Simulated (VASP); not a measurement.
# MnZn (P-6m2) in VASP: single point with PBEsol

Aim: the single point of MnZn with PBEsol.

Everything below comes from runs of VASP 6.6.1. Logs are shortened: lines on timing, memory, paths and dates and some standing lists are left out, and cuts for length are marked.

## (1) The cell of the first run

The structure is hexagonal, space group P-6m2 (No. 187). The conventional cell has a = 2.575 Å, b = 2.575 Å, c = 4.290 Å, α = 90.00°, β = 90.00°, γ = 120.00°. Mn (site symmetry -6m2) has 6 Mn at 2.57 Å and 6 Zn at 2.61 Å within 3.4 Å. Zn (site symmetry -6m2) has 6 Zn at 2.57 Å and 6 Mn at 2.61 Å within 3.4 Å.

## (2) Single point, PBEsol, collinear spin, ferromagnetic start

Contents of INCAR:

```
PREC = Accurate
ENCUT = 600
EDIFF = 1E-6
ISMEAR = 0
SIGMA = 0.05
LREAL = F
LASPH = T
NELM = 200
ALGO = Normal
ISIF = 2
LWAVE = F
LCHARG = F
ISPIN = 2
MAGMOM = 4 0
LORBIT = 11
LMAXMIX = 4
GGA = PS
NBANDS = 24
GGA_COMPAT = F
```

Contents of KPOINTS:

```
regular mesh
0
Gamma
  8 8 4
```

Contents of POSCAR:

```
MnZn
1.0
    2.5746923702     -0.0000000028      0.0000000000
   -1.2873461827      2.2297490009      0.0000000000
    0.0000000000      0.0000000000      4.2896554183
Mn Zn
1 1
Direct
    0.6666666667      0.3333333333      0.5000000000
    0.3333333333      0.6666666667      0.0000000000
```

Potentials or basis: VASP PAW PBE potentials, release 64 (Mn_sv, Zn).

The run is started by

```bash
$ cat potpaw_PBE.64/Mn_sv/POTCAR potpaw_PBE.64/Zn/POTCAR > POTCAR
$ mpirun -np 1 vasp_std > vasp.out
```

OUTCAR:

```text
PREC = Accurate
   ENCUT = 600
   EDIFF = 1E-6
   ISMEAR = 0
   LREAL = F
   LASPH = T
   NELM = 200
   ISIF = 2
   ISPIN = 2
   LORBIT = 11
   GGA = PS

 ion  position               nearest neighbor table
   1  0.667  0.333  0.500-   2 2.61   2 2.61   2 2.61   2 2.61   2 2.61   2 2.61
   2  0.333  0.667  0.000-   1 2.61   1 2.61   1 2.61   1 2.61   1 2.61   1 2.61

  LATTYP: Found a hexagonal cell.
 ALAT       =     2.5746923702
 C/A-ratio  =     1.6660846429

  Lattice vectors:

 A1 = (   2.5746923702,  -0.0000000028,   0.0000000000)
 A2 = (  -1.2873461827,   2.2297490009,   0.0000000000)
 A3 = (   0.0000000000,   0.0000000000,   4.2896554183)

Analysis of symmetry for initial positions (statically):
=====================================================================
 Subroutine PRICEL returns:
 Original cell was already a primitive cell.

 Routine SETGRP: Setting up the symmetry group for a
 hexagonal supercell.

 Subroutine GETGRP returns: Found 12 space group operations
 (whereof 12 operations were pure point group operations)
 out of a pool of 24 trial point group operations.

The static configuration has the point symmetry D_3h.

Analysis of symmetry for dynamics (positions and initial velocities):
=====================================================================
 Subroutine PRICEL returns:
 Original cell was already a primitive cell.

 Routine SETGRP: Setting up the symmetry group for a
 hexagonal supercell.

 Subroutine GETGRP returns: Found 12 space group operations
 (whereof 12 operations were pure point group operations)
 out of a pool of 24 trial point group operations.

The dynamic configuration has the point symmetry D_3h.

Analysis of structural, dynamic, and magnetic symmetry:
=====================================================================
 Subroutine PRICEL returns:
 Original cell was already a primitive cell.

 Routine SETGRP: Setting up the symmetry group for a
 hexagonal supercell.

 Subroutine GETGRP returns: Found 12 space group operations
 (whereof 12 operations were pure point group operations)
 out of a pool of 24 trial point group operations.

The overall configuration has the point symmetry D_3h.

 Subroutine INISYM returns: Found 12 space group operations
 (whereof 12 operations are pure point group operations),
 and found     1 'primitive' translations

----------------------------------------------------------------------------------------

                                     Primitive cell

  volume of cell :      24.6266

  direct lattice vectors                    reciprocal lattice vectors
     2.574692370 -0.000000003  0.000000000     0.388395916  0.224240486  0.000000000
    -1.287346183  2.229749001  0.000000000     0.000000000  0.448480973  0.000000000
     0.000000000  0.000000000  4.289655418     0.000000000  0.000000000  0.233118958

  length of vectors
     2.574692370  2.574692370  4.289655418     0.448480973  0.448480973  0.233118958

  position of ions in fractional coordinates (direct lattice)
     0.666666667  0.333333333  0.500000000
     0.333333333  0.666666667  0.000000000

  ion indices of the primitive-cell ions
   primitive index   ion index
                 1           1
                 2           2

----------------------------------------------------------------------------------------

 KPOINTS: regular mesh

Automatic generation of k-mesh.
 Grid dimensions read from file:
 generate k-points for:    8    8    4

 Generating k-lattice:

  Cartesian coordinates                     Fractional coordinates (reciprocal lattice)
     0.048549489  0.028030061  0.000000000     0.125000000  0.000000000  0.000000000
     0.000000000  0.056060122  0.000000000     0.000000000  0.125000000  0.000000000
     0.000000000  0.000000000  0.058279739     0.000000000  0.000000000  0.250000000

  Length of vectors
     0.056060122  0.056060122  0.058279739

  Shift w.r.t. Gamma in fractional coordinates (k-lattice)
     0.000000000  0.000000000  0.000000000

 Subroutine IBZKPT returns following result:
 ===========================================

 Found     30 irreducible k-points:

 Following reciprocal coordinates:
            Coordinates               Weight
  0.000000  0.000000  0.000000      1.000000
  0.125000  0.000000  0.000000      6.000000
  0.250000  0.000000  0.000000      6.000000
  0.375000  0.000000  0.000000      6.000000
  0.500000  0.000000  0.000000      3.000000
  0.125000  0.125000  0.000000      6.000000
[... 16 lines left out ...]
  0.250000  0.000000  0.500000      6.000000
  0.375000  0.000000  0.500000      6.000000
 [... further k-points ...]
   k-points           NKPTS =     30   k-points in BZ     NKDIM =     30   number of bands    NBANDS=     24
   number of dos      NEDOS =    301   number of ions     NIONS =      2
   total plane-waves  NPLWV =  20736
   dimension x,y,z NGX =    24 NGY =   24 NGZ =   36
   dimension x,y,z NGXF=    48 NGYF=   48 NGZF=   72
   ions per type =               1   1
   NGX,Y,Z   is equivalent  to a cutoff of  15.50, 15.50, 13.95 a.u.
   NGXF,Y,Z  is equivalent  to a cutoff of  30.99, 30.99, 27.90 a.u.
 SYSTEM =  unknown system
   PREC   = accura    normal or accurate (medium, high low for compatibility)
   ISTART =      0    job   : 0-new  1-cont  2-samecut
   ICHARG =      2    charge: 1-file 2-atom 10-const
   ISPIN  =      2    spin polarized calculation?
   LNONCOLLINEAR =      F non collinear calculations
   LSORBIT =      F    spin-orbit coupling
   LASPH  =      T    aspherical Exc in radial PAW
   ENCUT  =  600.0 eV  44.10 Ry    6.64 a.u.   5.14  5.14  8.57*2*pi/ulx,y,z
   NELM   =    200;   NELMIN=  2; NELMDL= -5     # of ELM steps
   EDIFF  = 0.1E-05   stopping-criterion for ELM
   LREAL  =      F    real-space projection
   EDIFFG = 0.1E-04   stopping-criterion for IOM
   NSW    =      0    number of steps for IOM
   IBRION =     -1    ionic relax: 0-MD 1-quasi-New 2-CG
   NFREE  =      0    steps in history (QN), initial steepest desc. (CG)
   ISIF   =      2    stress and relaxation
   ISYM   =      2    0-nonsym 1-usesym 2-fastsym
   POTIM  = 0.5000    time-step for ionic-motion
   TEBEG  =    0.0;   TEEND  =   0.0 temperature during run
   PSTRESS=    0.0 pullay stress
   NELECT =      27.0000    total number of electrons
   NUPDOWN=      -1.0000    fix difference up-down
   EMIN   =  10.00;   EMAX   =-10.00  energy-range for DOS
   EFERMI =   0.00;   METHOD = LEGACY
   ISMEAR =     0;   SIGMA  =   0.05  broadening in eV -4-tet -1-fermi 0-gaus
   EFERMI_NEDOS =   21; number of points for ismear=-14 and -15
   IALGO  =     38    algorithm
   IMIX   =      4    mixing-type and parameters
     AMIX     =   0.40;   BMIX     =  1.00
     AMIX_MAG =   1.60;   BMIX_MAG =  1.00
  volume/ion in A,a.u.               =      12.31        83.09
  Fermi-wavevector in a.u.,A,eV,Ry     =   1.688087  3.190022 38.771678  2.849638
  Thomas-Fermi vector in A             =   2.770456
   LORBIT       =     11    0 simple, 1 ext, 2 COOP (PROOUT), +10 PAW based schemes
   GGA     = PS    functional components
   LHFCALC =     F    Hartree Fock is set to
   AEXX    =    0.0000 exact exchange contribution
   IVDW    =     0    specifies the selected vdW correction
   LEPSILON=     F    determine dielectric tensor
   LRPA    =     F    only Hartree local field effects (RPA)
 spin polarized calculation
 Gauss-broadening in eV      SIGMA  =   0.05
  energy-cutoff  :      600.00
  volume of cell :       24.63
 maximum number of plane-waves:       834
 NGX is ok and might be reduce to    24
   NGX = 11   NGY = 11   NGZ = 17

 number of electron      27.0000012 magnetization       2.1405601

 Free energy of the ion-electron system (eV)
  ---------------------------------------------------
  ext. energy  EPLUGINS =         0.00000000
  ---------------------------------------------------
  free energy    TOTEN  =       -11.01172585 eV

  energy without entropy =      -11.00864163  energy(sigma->0) =      -11.01018374

 E-fermi :   7.7611     XC(G=0): -13.1449

 val. band max:        7.6709523285   @ k =   0.2500   0.2500   0.0000
 cond. band min:       7.7615124192   @ k =   0.2500   0.1250   0.2500
 fundamental gap:      0.0905600907
 Fermi energy:         7.7610605313

 spin component 1

 k-point     1 :       0.0000    0.0000    0.0000
  band No.  band energies     occupation
      1     -71.8302      1.00000
      2     -40.7571      1.00000
      3     -40.4351      1.00000
      4     -40.4351      1.00000
      5      -2.4136      1.00000
      6      -0.1473      1.00000
[... 16 lines left out ...]
     23      30.1502      0.00000
     24      30.3594      0.00000
[... 598 lines left out ...]
      2     -40.7742      1.00000
      3     -40.7084      1.00000
      4     -40.5158      1.00000
      5      -0.4051      1.00000
      6      -0.0540      1.00000
[... 16 lines left out ...]
     23      25.3628      0.00000
     24      27.9466      0.00000

 [... further k-points ...]

 spin component 2

 k-point     1 :       0.0000    0.0000    0.0000
  band No.  band energies     occupation
      1     -69.5661      1.00000
      2     -38.3374      1.00000
      3     -38.3374      1.00000
      4     -38.2722      1.00000
      5      -2.2944      1.00000
      6      -0.0850      1.00000
[... 16 lines left out ...]
     23      30.4003      0.00000
     24      30.4294      0.00000
[... 598 lines left out ...]
      2     -38.7033      1.00000
      3     -38.4237      1.00000
      4     -38.2181      1.00000
      5      -0.3980      1.00000
      6      -0.0006      1.00000
[... 16 lines left out ...]
     23      25.7384      0.00000
     24      28.5230      0.00000

 [... further k-points ...]

------------------------ aborting loop because EDIFF is reached ----------------------------------------

  FORCE on cell =-STRESS in cart. coord.  units (eV):
  Direction    XX          YY          ZZ          XY          YZ          ZX
  --------------------------------------------------------------------------------------
  -------------------------------------------------------------------------------------
  Total       -0.1508711     -0.1508711     -0.1220382      0.0000000     -0.0000000      0.0000000
  in kB       -9.8155090     -9.8155090     -7.9396714      0.0000000     -0.0000000      0.0000000
  external PRESSURE =      -9.1902298 kB  Pullay stress =       0.0000000 kB

 VOLUME and BASIS-vectors are now :
 -----------------------------------------------------------------------------
  energy-cutoff  :      600.00
  volume of cell :       24.63
      direct lattice vectors                 reciprocal lattice vectors
     2.574692370 -0.000000003  0.000000000     0.388395916  0.224240486  0.000000000
    -1.287346183  2.229749001  0.000000000     0.000000000  0.448480973  0.000000000
     0.000000000  0.000000000  4.289655418     0.000000000  0.000000000  0.233118958

 POSITION                                       TOTAL-FORCE (eV/Angst)
 -----------------------------------------------------------------------------------
      1.28735      0.74325      2.14483         0.000000      0.000000      0.000000
      0.00000      1.48650      0.00000         0.000000     -0.000000      0.000000
 -----------------------------------------------------------------------------------
    total drift:                               -0.000001      0.000000      0.000000

  FREE ENERGIE OF THE ION-ELECTRON SYSTEM (eV)
  ---------------------------------------------------
  free  energy   TOTEN  =       -11.0117258469 eV

  energy  without entropy=      -11.0086416317  energy(sigma->0) =      -11.01018374

 total charge

# of ion       s       p       d       tot
------------------------------------------
    1        2.206   6.048   4.696  12.950
    2        0.638   0.614   9.735  10.987
--------------------------------------------------
tot          2.844   6.662  14.431  23.937

 magnetization (x)

# of ion       s       p       d       tot
------------------------------------------
    1        0.003   0.010   1.999   2.012
    2       -0.021  -0.027   0.019  -0.028
--------------------------------------------------
tot         -0.017  -0.017   2.018   1.984
```

Wall time 29 s (1 thread of AMD EPYC 9R45 (Zen 5), shared host); peak memory 0.16 GiB.

What came out:

```yaml
Free_energy: -11.0117 eV
Pressure: -0.9 GPa
Net_moment: 2.14 μB per cell
Site_moments: Mn +2.01; Zn -0.03 μB
Valence_electrons_inside_the_program's_atomic_spheres: Mn 12.95; Zn 10.99
```

Stress tensor (GPa, compression positive):
```
-0.98  0.00  0.00
 0.00 -0.98  0.00
 0.00  0.00 -0.79
```

Caveat: the k points lie up to 0.37 Å⁻¹ apart; the PAW data sets were made with another functional, which shifts forces and pressure a little.
